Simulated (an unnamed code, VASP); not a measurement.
# KI: VASP beside the unnamed code, part 2 of 2

One calculation is typed for both programs; each brings its own data sets and cutoff. How far apart do they land? The cell is taken from a series of VASP runs on this material, whose earlier steps may have relaxed, scaled or displaced it; both programs get it as it stands.

VASP 6.6.1 and the unnamed code.

So far. Step 2 (unnamed code: single point, LDA): The run ends at a pressure of -1.71 GPa. Step 3 (VASP: single point, LDA): The run ends at a pressure of -1.68 GPa.

### Step 5. VASP: band structure, LDA, spin-orbit coupling

Level of this step: LDA, spin-orbit coupling; plane waves and PAW (K_sv, I) (VASP).

Levels along a path test the potential and the projectors away from the mesh points.

INCAR

```
SYSTEM = KI
PREC = Accurate
ENCUT = 400
EDIFF = 1E-06
NELM = 100
ISMEAR = 0
SIGMA = 0.02
LREAL = .FALSE.
ALGO = Normal
GGA = CA
LNONCOLLINEAR = .TRUE.
MAGMOM = 0 0 0 0 0 0
NBANDS = 28
GGA_COMPAT = .FALSE.
LASPH = .TRUE.
LSORBIT = .TRUE.
LORBIT = 11
LWAVE = .FALSE.
LCHARG = .FALSE.
KPAR = 4
ISIF = 2
```

POSCAR

```
KI
1.0
    4.2911970000      0.0000000000      0.0000000000
    0.0000000000      4.2911970000      0.0000000000
    0.0000000000      0.0000000000      4.2911970000
K I
1 1
Direct
    0.0000000000      0.0000000000      0.0000000000
    0.5000000000      0.5000000000      0.5000000000
```

KPOINTS

```
Automatic mesh
0
Gamma
6 6 6
0 0 0
```

KPOINTS_OPT

```
Line mode
16
Line-mode
Reciprocal
  0.00000000   0.00000000   0.00000000 GAMMA
  0.00000000   0.50000000   0.00000000 X

  0.00000000   0.50000000   0.00000000 X
  0.50000000   0.50000000   0.00000000 M

  0.50000000   0.50000000   0.00000000 M
  0.00000000   0.00000000   0.00000000 GAMMA

  0.00000000   0.00000000   0.00000000 GAMMA
  0.50000000   0.50000000   0.50000000 R

  0.50000000   0.50000000   0.50000000 R
  0.00000000   0.50000000   0.00000000 X

  0.50000000   0.50000000   0.00000000 M
  0.50000000   0.50000000   0.50000000 R
```

The projector-augmented-wave data sets are K_sv and I (LDA family, release 64).

On the command line:

```bash
$ mpirun -np 4 vasp_ncl
```

Numbers of over 12 decimals in the logs are rounded to 6 here.

What it wrote:

```text
[... set-up lines as in an earlier step ...]
 entering main loop
       N       E                     dE             d eps       ncg     rms          rms(c)
DAV:   1     0.889828494534E+02    0.88983E+02   -0.56453E+03  1120   0.803E+02
DAV:   2     0.111621688265E+01   -0.87867E+02   -0.83562E+02  1352   0.235E+02
DAV:   3    -0.607415286595E+01   -0.71904E+01   -0.71528E+01  1832   0.561E+01
DAV:   4    -0.630203137054E+01   -0.22788E+00   -0.22720E+00  1632   0.965E+00
[...]
DAV:  11    -0.618632525683E+01   -0.10114E-04   -0.30612E-05  1608   0.283E-02    0.317E-02
DAV:  12    -0.618632821758E+01   -0.29608E-05   -0.16140E-05  1480   0.273E-02    0.594E-03
DAV:  13    -0.618632836203E+01   -0.14445E-06   -0.27321E-07  1200   0.392E-03
   1 F= -.61863284E+01 E0= -.61863284E+01  d E =-.440067E-16  mag=     0.0000     0.0000     0.0000
 Start KPOINTS_OPT (optional k-point list driver)
k-point batch [1-20\96]
       N       E                     dE             ncg
DAV:   1    -0.995407491693E+03   -0.38538E+04     1120
DAV:   2    -0.284879117254E+04   -0.18534E+04     1344
DAV:   3    -0.299818878984E+04   -0.14940E+03     1836
DAV:   4    -0.300384778884E+04   -0.56590E+01     1632
DAV:   5    -0.300397290984E+04   -0.12512E+00     1680
DAV:   6    -0.300397524590E+04   -0.23361E-02     1600
DAV:   7    -0.300397529837E+04   -0.52465E-04     1744
DAV:   8    -0.300397530003E+04   -0.16614E-05     1508
DAV:   9    -0.300397530008E+04   -0.56665E-07     1204
[...]
k-point batch [81-96\96]
       N       E                     dE             ncg
DAV:   1     0.139819924949E+03   -0.84118E+04      896
DAV:   2    -0.114138852847E+04   -0.12812E+04     1108
DAV:   3    -0.124386039947E+04   -0.10247E+03     1440
DAV:   4    -0.124633234157E+04   -0.24719E+01     1280
DAV:   5    -0.124639004865E+04   -0.57707E-01     1400
DAV:   6    -0.124639128284E+04   -0.12342E-02     1324
DAV:   7    -0.124639132665E+04   -0.43805E-04     1456
DAV:   8    -0.124639132813E+04   -0.14764E-05     1104
DAV:   9    -0.124639132822E+04   -0.92248E-07      884
```

OUTCAR, selected parts (step 5):

```text
  Total       -0.8128869     -0.8128869     -0.8128869      0.0000000      0.0000000      0.0000000
  in kB      -16.4818260    -16.4818260    -16.4818260      0.0000000      0.0000000      0.0000000
  external PRESSURE =     -16.4818260 kB  Pullay stress =       0.0000000 kB

  FREE ENERGIE OF THE ION-ELECTRON SYSTEM (eV)
  ---------------------------------------------------
  free  energy   TOTEN  =        -6.1863283620 eV

  energy  without entropy=       -6.1863283620  energy(sigma->0) =       -6.18632836

 magnetization (x)
# of ion       s       p       d       tot
------------------------------------------
    1        0.000  -0.000   0.000   0.000
    2        0.000   0.000   0.000   0.000
--------------------------------------------------
tot          0.000  -0.000   0.000   0.000

 magnetization (y)
# of ion       s       p       d       tot
------------------------------------------
    1        0.000  -0.000  -0.000   0.000
    2        0.000   0.000  -0.000  -0.000
--------------------------------------------------
tot          0.000  -0.000  -0.000   0.000

 magnetization (z)
# of ion       s       p       d       tot
------------------------------------------
    1        0.000   0.000   0.000   0.000
    2       -0.000   0.000  -0.000  -0.000
--------------------------------------------------
tot         -0.000   0.000   0.000  -0.000

[... 2 parts as in an earlier step ...]

[... 2 further parts left out ...]
[key lines of the parts left out:]
E-fermi :   0.8476
```

The run ends at a pressure of -1.65 GPa.

### Step 6. The unnamed code: band structure, LDA, spin-orbit coupling

The same cell, functional (in two slightly different forms), mesh and smearing now go to the unnamed code, which takes its cutoff from its data sets.

The cell is taken from a series of VASP runs on this material, whose earlier steps may have relaxed, scaled or displaced it; both programs get it as it stands.

input.yaml

```yaml
crystal:
  lattice:
    - [4.291197, 0.0, 0.0]
    - [0.0, 4.291197, 0.0]
    - [0.0, 0.0, 4.291197]
  atoms:
    - { symbol: K, position: [0.0, 0.0, 0.0] }
    - { symbol: I, position: [0.5, 0.5, 0.5] }
hamiltonian:
  xc: lda
  pseudopotentials: { kind: paw_fr }
magnetization:
  noncollinear: true
  spin_orbit: true
kpoints:
  mp_grid: { grid: [6, 6, 6] }
  band_path:
    path:
      - [0.0, 0.0, 0.0]
      - [0.0, 0.1, 0.0]
      - [0.0, 0.2, 0.0]
      - [0.0, 0.3, 0.0]
      - [0.0, 0.43333, 0.0]
      - [0.0, 0.5, 0.0]
      - [0.1, 0.5, 0.0]
      - [0.2, 0.5, 0.0]
      - [0.33333, 0.5, 0.0]
      - [0.43333, 0.5, 0.0]
      - [0.5, 0.5, 0.0]
      - [0.36667, 0.36667, 0.0]
      - [0.26667, 0.26667, 0.0]
      - [0.16667, 0.16667, 0.0]
      - [0.06667, 0.06667, 0.0]
      - [0.03333, 0.03333, 0.03333]
      - [0.13333, 0.13333, 0.13333]
      - [0.23333, 0.23333, 0.23333]
      - [0.33333, 0.33333, 0.33333]
      - [0.46667, 0.46667, 0.46667]
      - [0.46667, 0.5, 0.46667]
      - [0.36667, 0.5, 0.36667]
      - [0.23333, 0.5, 0.23333]
      - [0.13333, 0.5, 0.13333]
      - [0.03333, 0.5, 0.03333]
      - [0.5, 0.5, 0.03333]
      - [0.5, 0.5, 0.16667]
      - [0.5, 0.5, 0.26667]
      - [0.5, 0.5, 0.36667]
      - [0.5, 0.5, 0.5]
    npoints: 1
scf:
  occupations: { method: gaussian, width: 0.02 }
  n_extra_bands: 14
output:
  forces: true
  stress: true
  eigenvalues: true
  write_density: true
  write_potential: true
  elf: true
  volumetric_format: npy
```

On the command line:

```bash
$ dft run input.yaml --threads 2 --pin off --max-ram 4608MiB --backend cpu --events-out ev --progress --plain --runs-dir out
```

What it wrote:

```text
[...]
non-collinear run that drives no moment, with spin-orbit: no starting moment large enough to seed its density (crystal.atoms[].spin), no starting occupations that ask for one, no magnetisation constraint and no magnetic field, so the semilocal B_xc is pinned to zero
Crystal: 2 atoms, lattice volume = 79.020 Å³
Basis set: ecut = 420 eV, 1551 PW (Γ)
[...]
k-point 0: bands = [... 22 lower, 3.5623, 3.5623, 3.5623, 3.5623, 6.5916, 6.5916, 8.1657, 8.1657, ... 10 higher]
  k-point 1: bands = [... 22 lower, 3.1805, 3.1805, 3.5807, 3.5807, 7.1964, 7.1964, 8.3630, 8.3630, ... 10 higher]
  k-point 2: bands = [... 22 lower, 3.0118, 3.0118, 3.6175, 3.6175, 8.1706, 8.1706, 8.9314, 8.9314, ... 10 higher]
  k-point 19: bands = [... 22 lower, 2.1607, 2.1607, 2.1607, 2.1607, 9.0076, 9.0076, 9.0301, 9.0301, ... 10 higher]
[key lines of the parts left out:]
SCF converged after 8 iterations
Magnetization: |M| = 0.0000 μB,  M = (+0.0000, +0.0000, +0.0000) μB
Free energy (F): -8857.910562 eV
Fermi energy:    5.128617 eV
P = ⅓ Tr σ = -1.6847 GPa (-16.847 kbar)
```

Elapsed: 15 s, on 2 threads of Arm Neoverse V2, shared host; peak memory 0.48 GiB.

### Step 7. Side by side

What differs besides the data sets and the points named for the pairs above, as far as they apply: spin-orbit coupling enters by fully relativistic files in the unnamed code and inside the spheres in VASP; the data sets hold 26 valence electrons in the unnamed code (fully relativistic PAW (standard-fr) files) and 16 in VASP. Total energies have different zeros and are not compared.

Compared:

| quantity | unnamed code | VASP | difference |
| --- | --- | --- | --- |
| pressure (GPa) | -1.68 | -1.65 | -0.04 |
| gap over the path points (eV) | 2.926 | 2.933 | -0.007 |

Levels at points of the path, from each program's valence-band top (eV; 6 filled, then empty):

| k (reciprocal lattice) | unnamed code | VASP |
| --- | --- | --- |
| 0.000 0.000 0.000 | -1.16 -1.16 -0.10 -0.10 -0.10 -0.10 2.93 2.93 4.50 4.50 4.50 4.50 | -1.13 -1.13 -0.11 -0.11 -0.11 -0.11 2.93 2.93 4.48 4.48 4.48 4.48 |
| 0.000 0.100 0.000 | -1.25 -1.25 -0.30 -0.30 -0.10 -0.10 3.19 3.19 4.57 4.57 4.75 4.75 | -1.22 -1.22 -0.31 -0.31 -0.11 -0.11 3.19 3.19 4.55 4.55 4.73 4.73 |
| 0.000 0.200 0.000 | -1.58 -1.58 -0.55 -0.55 -0.08 -0.08 3.72 3.72 4.78 4.78 5.42 5.42 | -1.56 -1.56 -0.55 -0.55 -0.09 -0.09 3.72 3.72 4.76 4.76 5.41 5.41 |
| 0.000 0.300 0.000 | -2.04 -2.04 -0.64 -0.64 -0.06 -0.06 4.31 4.31 5.13 5.13 6.20 6.20 | -2.03 -2.03 -0.63 -0.63 -0.06 -0.06 4.31 4.31 5.11 5.11 6.20 6.20 |
| 0.000 0.433 0.000 | -2.46 -2.46 -0.67 -0.67 -0.03 -0.03 5.02 5.02 5.71 5.71 6.69 6.69 | -2.46 -2.46 -0.65 -0.65 -0.04 -0.04 5.02 5.02 5.69 5.69 6.70 6.70 |
| 0.000 0.500 0.000 | -2.52 -2.52 -0.67 -0.67 -0.03 -0.03 5.15 5.15 5.87 5.87 6.70 6.70 | -2.52 -2.52 -0.66 -0.66 -0.04 -0.04 5.15 5.15 5.86 5.86 6.70 6.70 |
| 0.100 0.500 0.000 | -2.48 -2.48 -0.75 -0.75 -0.10 -0.10 5.28 5.28 5.72 5.72 6.49 6.49 | -2.47 -2.47 -0.74 -0.74 -0.11 -0.11 5.28 5.28 5.71 5.71 6.50 6.50 |
| 0.200 0.500 0.000 | -2.36 -2.36 -1.02 -1.02 -0.14 -0.14 5.04 5.04 5.45 5.45 6.70 6.70 | -2.35 -2.35 -1.02 -1.02 -0.15 -0.15 5.03 5.03 5.45 5.45 6.70 6.70 |
| 0.333 0.500 0.000 | -2.20 -2.20 -1.43 -1.43 -0.07 -0.07 4.11 4.11 5.47 5.47 6.82 6.82 | -2.19 -2.19 -1.44 -1.44 -0.07 -0.07 4.09 4.09 5.46 5.46 6.80 6.80 |
| 0.433 0.500 0.000 | -2.18 -2.18 -1.55 -1.55 -0.01 -0.01 3.69 3.69 5.44 5.44 6.62 6.62 | -2.16 -2.16 -1.56 -1.56 -0.01 -0.01 3.67 3.67 5.43 5.43 6.60 6.60 |

Among the levels compared at these points, filled levels agree within 32 meV and empty ones within 22 meV. The unnamed code's pressure holds a Pulay correction of 0.02 GPa; VASP's holds none.

### Step 8. VASP: band structure, LDA

The same path points are solved in both programs, so levels can be compared one by one.

INCAR

```
SYSTEM = KI
PREC = Accurate
ENCUT = 400
EDIFF = 1E-06
NELM = 100
ISMEAR = 0
SIGMA = 0.02
LREAL = .FALSE.
ALGO = Normal
GGA = CA
NBANDS = 20
LORBIT = 11
LWAVE = .FALSE.
LCHARG = .FALSE.
KPAR = 4
ISIF = 2
```

POSCAR is that of step 5.

KPOINTS is that of step 5.

KPOINTS_OPT is that of step 5.

On the command line:

```bash
$ mpirun -np 4 vasp_std
```

What it wrote:

```text
[... set-up lines as in an earlier step ...]
 entering main loop
       N       E                     dE             d eps       ncg     rms          rms(c)
DAV:   1     0.793067952754E+02    0.79307E+02   -0.54197E+03   800   0.564E+02
DAV:   2    -0.185868620315E+01   -0.81165E+02   -0.76124E+02  1036   0.171E+02
DAV:   3    -0.600540030039E+01   -0.41467E+01   -0.41229E+01  1064   0.310E+01
DAV:   4    -0.616918703033E+01   -0.16379E+00   -0.16368E+00  1180   0.586E+00
[...]
DAV:  10    -0.605052281245E+01    0.33096E-04   -0.97684E-05   972   0.558E-02    0.215E-02
DAV:  11    -0.605052448740E+01   -0.16749E-05   -0.96405E-06   932   0.139E-02    0.136E-02
DAV:  12    -0.605052488747E+01   -0.40007E-06   -0.19655E-06   964   0.583E-03
   1 F= -.60505249E+01 E0= -.60505249E+01  d E =-.333912E-18
 Start KPOINTS_OPT (optional k-point list driver)
k-point batch [1-20\96]
       N       E                     dE             ncg
DAV:   1    -0.121439764158E+04   -0.48491E+04      800
DAV:   2    -0.290916961369E+04   -0.16948E+04      996
DAV:   3    -0.299762364900E+04   -0.88454E+02     1076
DAV:   4    -0.300225080447E+04   -0.46272E+01     1192
DAV:   5    -0.300229420440E+04   -0.43400E-01     1040
DAV:   6    -0.300229527095E+04   -0.10665E-02     1160
DAV:   7    -0.300229527975E+04   -0.88037E-05     1060
DAV:   8    -0.300229527992E+04   -0.17091E-06      668
[...]
k-point batch [81-96\96]
       N       E                     dE             ncg
DAV:   1     0.487337484257E+02   -0.88698E+04      640
DAV:   2    -0.115573036744E+04   -0.12045E+04      872
DAV:   3    -0.121627663560E+04   -0.60546E+02      920
DAV:   4    -0.121803695371E+04   -0.17603E+01      916
DAV:   5    -0.121806302793E+04   -0.26074E-01      904
DAV:   6    -0.121806340240E+04   -0.37447E-03      916
DAV:   7    -0.121806340497E+04   -0.25671E-05      888
DAV:   8    -0.121806340501E+04   -0.45199E-07      692
```

OUTCAR, selected parts (step 8):

```text
  Total       -0.8351770     -0.8351770     -0.8351770     -0.0000000     -0.0000000      0.0000000
  in kB      -16.9337737    -16.9337737    -16.9337737     -0.0000000     -0.0000000      0.0000000
  external PRESSURE =     -16.9337737 kB  Pullay stress =       0.0000000 kB

  FREE ENERGIE OF THE ION-ELECTRON SYSTEM (eV)
  ---------------------------------------------------
  free  energy   TOTEN  =        -6.0505248875 eV

  energy  without entropy=       -6.0505248875  energy(sigma->0) =       -6.05052489

[... 2 parts as in an earlier step ...]

[... 2 further parts left out ...]
[key lines of the parts left out:]
E-fermi :   0.7935
```

The run ends at a pressure of -1.69 GPa.

### Step 9. The unnamed code: band structure, LDA

The same cell, functional (in two slightly different forms), mesh and smearing now go to the unnamed code, which takes its cutoff from its data sets.

The cell is taken from a series of VASP runs on this material, whose earlier steps may have relaxed, scaled or displaced it; both programs get it as it stands.

Changes to input.yaml since step 6:

```diff
@@ -10,6 +10,3 @@
   xc: lda
-  pseudopotentials: { kind: paw_fr }
-magnetization:
-  noncollinear: true
-  spin_orbit: true
+  pseudopotentials: { kind: paw }
 kpoints:
@@ -51,3 +48,3 @@
   occupations: { method: gaussian, width: 0.02 }
-  n_extra_bands: 14
+  n_extra_bands: 7
 output:
@@ -56,5 +53 @@
   eigenvalues: true
-  write_density: true
-  write_potential: true
-  elf: true
-  volumetric_format: npy
```

On the command line:

```bash
$ dft run input.yaml --threads 2 --pin off --max-ram 4608MiB --backend cpu --events-out ev --progress --plain --runs-dir out
```

What it wrote:

```text
[...]
Crystal: 2 atoms, lattice volume = 79.020 Å³
Basis set: ecut = 420 eV, 1551 PW (Γ)
Bands: 20, of which v1, the nominal top of the filled ones, is band 13 counted from 1 (12 counted from 0)
Symmetry: 48 space group operations
[...]
k-points: 20 of 216
[...]
k-point 0: bands = [... 9 lower, -7.6668, 3.2339, 3.2339, 3.2339, 6.5895, 8.1671, 8.1671, 11.8445, ... 3 higher]
  k-point 1: bands = [... 9 lower, -7.5850, 2.5595, 3.2518, 3.2518, 7.1922, 8.3644, 8.8306, 11.7526, ... 3 higher]
  k-point 2: bands = [... 9 lower, -7.4260, 1.6223, 3.2877, 3.2877, 8.1683, 8.9329, 10.0793, 11.5156, ... 3 higher]
  k-point 19: bands = [... 9 lower, -7.1519, 1.9112, 1.9112, 1.9112, 9.0239, 9.0239, 9.0239, 12.2418, ... 3 higher]
[key lines of the parts left out:]
SCF converged after 6 iterations
Free energy (F): -8854.976651 eV
Fermi energy:    5.096238 eV
P = ⅓ Tr σ = -1.7113 GPa (-17.113 kbar)
```

Run time: 1.8 s. Hardware: 2 threads; peak memory 0.3 GiB.

### Step 10. Differences

The two programs side by side:

| quantity | unnamed code | VASP | difference |
| --- | --- | --- | --- |
| pressure (GPa) | -1.71 | -1.69 | -0.02 |
| gap over the path points (eV) | 2.987 | 2.997 | -0.010 |

Levels at points of the path, from each program's valence-band top (eV; 3 filled, then empty):

| k (reciprocal lattice) | unnamed code | VASP |
| --- | --- | --- |
| 0.000 0.000 0.000 | -0.37 -0.37 -0.37 2.99 4.56 4.56 | -0.37 -0.37 -0.37 3.00 4.55 4.55 |
| 0.000 0.100 0.000 | -0.66 -0.36 -0.36 3.25 4.64 4.81 | -0.66 -0.36 -0.36 3.26 4.62 4.80 |
| 0.000 0.200 0.000 | -1.25 -0.34 -0.34 3.78 4.85 5.49 | -1.25 -0.35 -0.35 3.79 4.83 5.47 |
| 0.000 0.300 0.000 | -1.82 -0.32 -0.32 4.37 5.19 6.27 | -1.83 -0.32 -0.32 4.37 5.17 6.26 |
| 0.000 0.433 0.000 | -2.29 -0.30 -0.30 5.08 5.77 6.76 | -2.30 -0.30 -0.30 5.08 5.76 6.76 |
| 0.000 0.500 0.000 | -2.36 -0.30 -0.30 5.21 5.93 6.77 | -2.36 -0.30 -0.30 5.22 5.92 6.77 |
| 0.100 0.500 0.000 | -2.30 -0.48 -0.27 5.34 5.78 6.57 | -2.31 -0.48 -0.27 5.35 5.77 6.57 |
| 0.200 0.500 0.000 | -2.17 -0.89 -0.20 5.11 5.51 6.77 | -2.17 -0.90 -0.20 5.10 5.51 6.77 |
| 0.333 0.500 0.000 | -1.92 -1.45 -0.08 4.17 5.53 6.88 | -1.92 -1.45 -0.08 4.16 5.53 6.87 |
| 0.433 0.500 0.000 | -1.77 -1.69 -0.01 3.75 5.50 6.68 | -1.78 -1.70 -0.01 3.74 5.49 6.67 |

Among the levels compared at these points, filled levels agree within 6 meV and empty ones within 20 meV. The unnamed code's pressure holds a Pulay correction of 0.02 GPa; VASP's holds none.

### Step 11. Results

```json
{"difference in gap on the k mesh (single point, LDA)": "-0.011 eV", "difference in gap over the path points (band structure, LDA, spin-orbit coupling)": "-0.0073 eV", "difference in gap over the path points (band structure, LDA)": "-0.010 eV"}
```

In words: The difference in gap on the k mesh is -0.011 eV (single point, LDA), within the 0.08 eV picked in this series as the mark of a large difference. 2 further runs of this series are not shown here. How closely two codes agree says nothing of how well the functional describes the real material.

[Lines on the potential files, build, host, timing and source positions are cut from VASP's logs without a mark.]

[Logs are printed without paths, hosts, clocks, repeated set-up lines and the standing remarks that a program may print on its own settings, such as how far it seeks lower states.]

[Hosts, paths, dates, database ids (printed as entryN), source tags and the programs' standing remarks are cut or masked in the printed files.]
